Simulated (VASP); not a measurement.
# YRh (Pm-3m) in VASP: single point with PBEsol

Aim: the single point of YRh with PBEsol.

Everything below comes from runs of VASP 6.6.1. Logs are shortened: lines on timing, memory, paths and dates and some standing lists are left out, and cuts for length are marked.

**1. The cell of the first run**

It takes space group Pm-3m (No. 221, cubic). The conventional cell has a = 3.407 Å, b = 3.407 Å, c = 3.407 Å, α = 90.00°, β = 90.00°, γ = 90.00°. Within 3.9 Å of Y (site symmetry m-3m) lie 8 Rh at 2.95 Å and 6 Y at 3.41 Å. Within 3.9 Å of Rh (site symmetry m-3m) lie 8 Y at 2.95 Å and 6 Rh at 3.41 Å.

**2. Single point, PBEsol, collinear spin, ferromagnetic start**

The input, INCAR:

```
SYSTEM = YRh
  ALGO = Normal
  EDIFF = 1E-6
  ENCUT = 520
  GGA = PS
  ISIF = 2
  ISMEAR = -1
  ISPIN = 2
  LASPH = .TRUE.
  LCHARG = .FALSE.
  LMAXMIX = 4
  LORBIT = 11
  LREAL = .FALSE.
  LWAVE = .FALSE.
  MAGMOM = 0.6 1
  NBANDS = 24
  NELM = 150
  PREC = Accurate
  SIGMA = 0.05
```

The input, KPOINTS:

```
k-points
0
G
  10 10 10
  0 0 0
```

The input, POSCAR:

```
YRh
1.0
    3.4070000000      0.0000000000      0.0000000000
    0.0000000000      3.4070000000      0.0000000000
    0.0000000000      0.0000000000      3.4070000000
Y Rh
1 1
Direct
    0.5000000000      0.5000000000      0.5000000000
    0.0000000000      0.0000000000      0.0000000000
```

Potentials or basis: VASP PAW PBE potentials, release 64 (Y_sv, Rh_pv).

Command:

```bash
cat potpaw_PBE.64/Y_sv/POTCAR potpaw_PBE.64/Rh_pv/POTCAR > POTCAR
mpirun -np 1 vasp_std > vasp.out
```

OUTCAR:

```text
SYSTEM = YRh
   EDIFF = 1E-6
   ENCUT = 520
   GGA = PS
   ISIF = 2
   ISMEAR = -1
   ISPIN = 2
   LASPH = .TRUE.
   LORBIT = 11
   LREAL = .FALSE.
   NELM = 150
   PREC = Accurate

 ion  position               nearest neighbor table
   1  0.500  0.500  0.500-   2 2.95   2 2.95   2 2.95   2 2.95   2 2.95   2 2.95   2 2.95   2 2.95

   2  0.000  0.000  0.000-   1 2.95   1 2.95   1 2.95   1 2.95   1 2.95   1 2.95   1 2.95   1 2.95

  LATTYP: Found a simple cubic cell.
 ALAT       =     3.4070000000

  Lattice vectors:

 A1 = (   3.4070000000,   0.0000000000,   0.0000000000)
 A2 = (   0.0000000000,   3.4070000000,   0.0000000000)
 A3 = (   0.0000000000,   0.0000000000,   3.4070000000)

Analysis of symmetry for initial positions (statically):
=====================================================================
 Subroutine PRICEL returns:
 Original cell was already a primitive cell.

 Routine SETGRP: Setting up the symmetry group for a
 simple cubic supercell.

 Subroutine GETGRP returns: Found 48 space group operations
 (whereof 48 operations were pure point group operations)
 out of a pool of 48 trial point group operations.

The static configuration has the point symmetry O_h .

Analysis of symmetry for dynamics (positions and initial velocities):
=====================================================================
 Subroutine PRICEL returns:
 Original cell was already a primitive cell.

 Routine SETGRP: Setting up the symmetry group for a
 simple cubic supercell.

 Subroutine GETGRP returns: Found 48 space group operations
 (whereof 48 operations were pure point group operations)
 out of a pool of 48 trial point group operations.

The dynamic configuration has the point symmetry O_h .

Analysis of structural, dynamic, and magnetic symmetry:
=====================================================================
 Subroutine PRICEL returns:
 Original cell was already a primitive cell.

 Routine SETGRP: Setting up the symmetry group for a
 simple cubic supercell.

 Subroutine GETGRP returns: Found 48 space group operations
 (whereof 48 operations were pure point group operations)
 out of a pool of 48 trial point group operations.

The overall configuration has the point symmetry O_h .

 Subroutine INISYM returns: Found 48 space group operations
 (whereof 48 operations are pure point group operations),
[... 116 lines left out ...]
     AMIX_MAG =   1.60;   BMIX_MAG =  1.00
  volume/ion in A,a.u.               =      19.77       133.44
  Fermi-wavevector in a.u.,A,eV,Ry     =   1.423510  2.690044 27.570578  2.026380
  Thomas-Fermi vector in A             =   2.544100
   LORBIT       =     11    0 simple, 1 ext, 2 COOP (PROOUT), +10 PAW based schemes
   GGA     = PS    functional components
   LHFCALC =     F    Hartree Fock is set to
   AEXX    =    0.0000 exact exchange contribution
   IVDW    =     0    specifies the selected vdW correction
   LEPSILON=     F    determine dielectric tensor
   LRPA    =     F    only Hartree local field effects (RPA)
 spin polarized calculation
  energy-cutoff  :      520.00
  volume of cell :       39.55
 maximum number of plane-waves:      1082
 NGX is ok and might be reduce to    28
   NGX = 13   NGY = 13   NGZ = 13

 number of electron      26.0000003 magnetization      -0.0011815

 number of electron      26.0000003 magnetization       0.0000644

 Free energy of the ion-electron system (eV)
  ---------------------------------------------------
  ext. energy  EPLUGINS =         0.00000000
  ---------------------------------------------------
  free energy    TOTEN  =       -16.55781773 eV

  energy without entropy =      -16.54570909  energy(sigma->0) =      -16.55176341

 E-fermi :   6.5683     XC(G=0): -11.8427

 val. band max:        6.4776545563   @ k =   0.5000   0.3000   0.3000
 cond. band min:       6.5684853951   @ k =   0.5000   0.3000   0.2000
 fundamental gap:      0.0908308388
 Fermi energy:         6.5683203071

 spin component 1

 k-point     1 :       0.0000    0.0000    0.0000
  band No.  band energies     occupation
      1     -39.3124      1.00000
      2     -39.3124      1.00000
      3     -39.3124      1.00000
      4     -35.4554      1.00000
      5     -15.2826      1.00000
      6     -15.2826      1.00000
[... 637 lines left out ...]
     23      21.7154      0.00000
     24      22.7904      0.00000

 [... further k-points ...]

 spin component 2

 k-point     1 :       0.0000    0.0000    0.0000
  band No.  band energies     occupation
      1     -39.3124      1.00000
      2     -39.3124      1.00000
      3     -39.3124      1.00000
      4     -35.4553      1.00000
      5     -15.2825      1.00000
      6     -15.2825      1.00000
[... 637 lines left out ...]
     23      21.7154      0.00000
     24      22.7904      0.00000

 [... further k-points ...]

------------------------ aborting loop because EDIFF is reached ----------------------------------------

  FORCE on cell =-STRESS in cart. coord.  units (eV):
  Direction    XX          YY          ZZ          XY          YZ          ZX
  --------------------------------------------------------------------------------------
  -------------------------------------------------------------------------------------
  Total       -0.6565101     -0.6565101     -0.6565101      0.0000000      0.0000000     -0.0000000
  in kB      -26.5971787    -26.5971787    -26.5971787      0.0000000      0.0000000     -0.0000000
  external PRESSURE =     -26.5971787 kB  Pullay stress =       0.0000000 kB

 VOLUME and BASIS-vectors are now :
 -----------------------------------------------------------------------------
  energy-cutoff  :      520.00
  volume of cell :       39.55
      direct lattice vectors                 reciprocal lattice vectors
     3.407000000  0.000000000  0.000000000     0.293513355  0.000000000  0.000000000
     0.000000000  3.407000000  0.000000000     0.000000000  0.293513355  0.000000000
     0.000000000  0.000000000  3.407000000     0.000000000  0.000000000  0.293513355

 POSITION                                       TOTAL-FORCE (eV/Angst)
 -----------------------------------------------------------------------------------
      1.70350      1.70350      1.70350         0.000000      0.000000      0.000000
      0.00000      0.00000      0.00000         0.000000      0.000000      0.000000
 -----------------------------------------------------------------------------------
    total drift:                               -0.000000      0.000000      0.000000

  FREE ENERGIE OF THE ION-ELECTRON SYSTEM (eV)
  ---------------------------------------------------
  free  energy   TOTEN  =       -16.5578177269 eV

  energy  without entropy=      -16.5457090900  energy(sigma->0) =      -16.55176341

 total charge

# of ion       s       p       d       f       tot
--------------------------------------------------
    1        2.281   6.436   1.049   0.057   9.824
    2        0.409   6.145   7.273   0.000  13.828
--------------------------------------------------
tot          2.691  12.582   8.323   0.057  23.652

 magnetization (x)

# of ion       s       p       d       f       tot
--------------------------------------------------
    1        0.000  -0.000  -0.000  -0.000  -0.000
    2        0.000   0.000   0.000   0.000   0.000
--------------------------------------------------
tot          0.000  -0.000   0.000  -0.000   0.000
```

stdout:

```text
POSCAR found type information on POSCAR Y Rh
 POSCAR found :  2 types and       2 ions
 scaLAPACK will be used
 -----------------------------------------------------------------------------
|                                                                             |
|                                                                             |
|     You enforced a specific xc type in the INCAR file but a different       |
|     I HOPE YOU KNOW WHAT YOU ARE DOING!                                     |
|                                                                             |
 -----------------------------------------------------------------------------

 LDA part: xc-table for (Slater+PW92), standard interpolation
 POSCAR, INCAR and KPOINTS ok, starting setup
 FFT: planning ... GRIDC
 FFT: planning ... GRID_SOFT
 FFT: planning ... GRID
 WAVECAR not read
 entering main loop
```

Run time: 3 min. Hardware: 1 thread of Intel Xeon 8259CL, shared host; peak memory 0.25 GiB.

What came out:

* Free energy: -16.5578 eV
* Pressure: -2.7 GPa
* Band gap on the k mesh: zero (filled and empty bands overlap)
* Net moment: 0.00 μB per cell
* Valence electrons inside the program's atomic spheres: Y 9.82; Rh 13.83

Caveat: the PAW data sets were made with another functional, which shifts forces and pressure a little.

The gap in the log of VASP goes by the Fermi energy; the results here count the filled bands.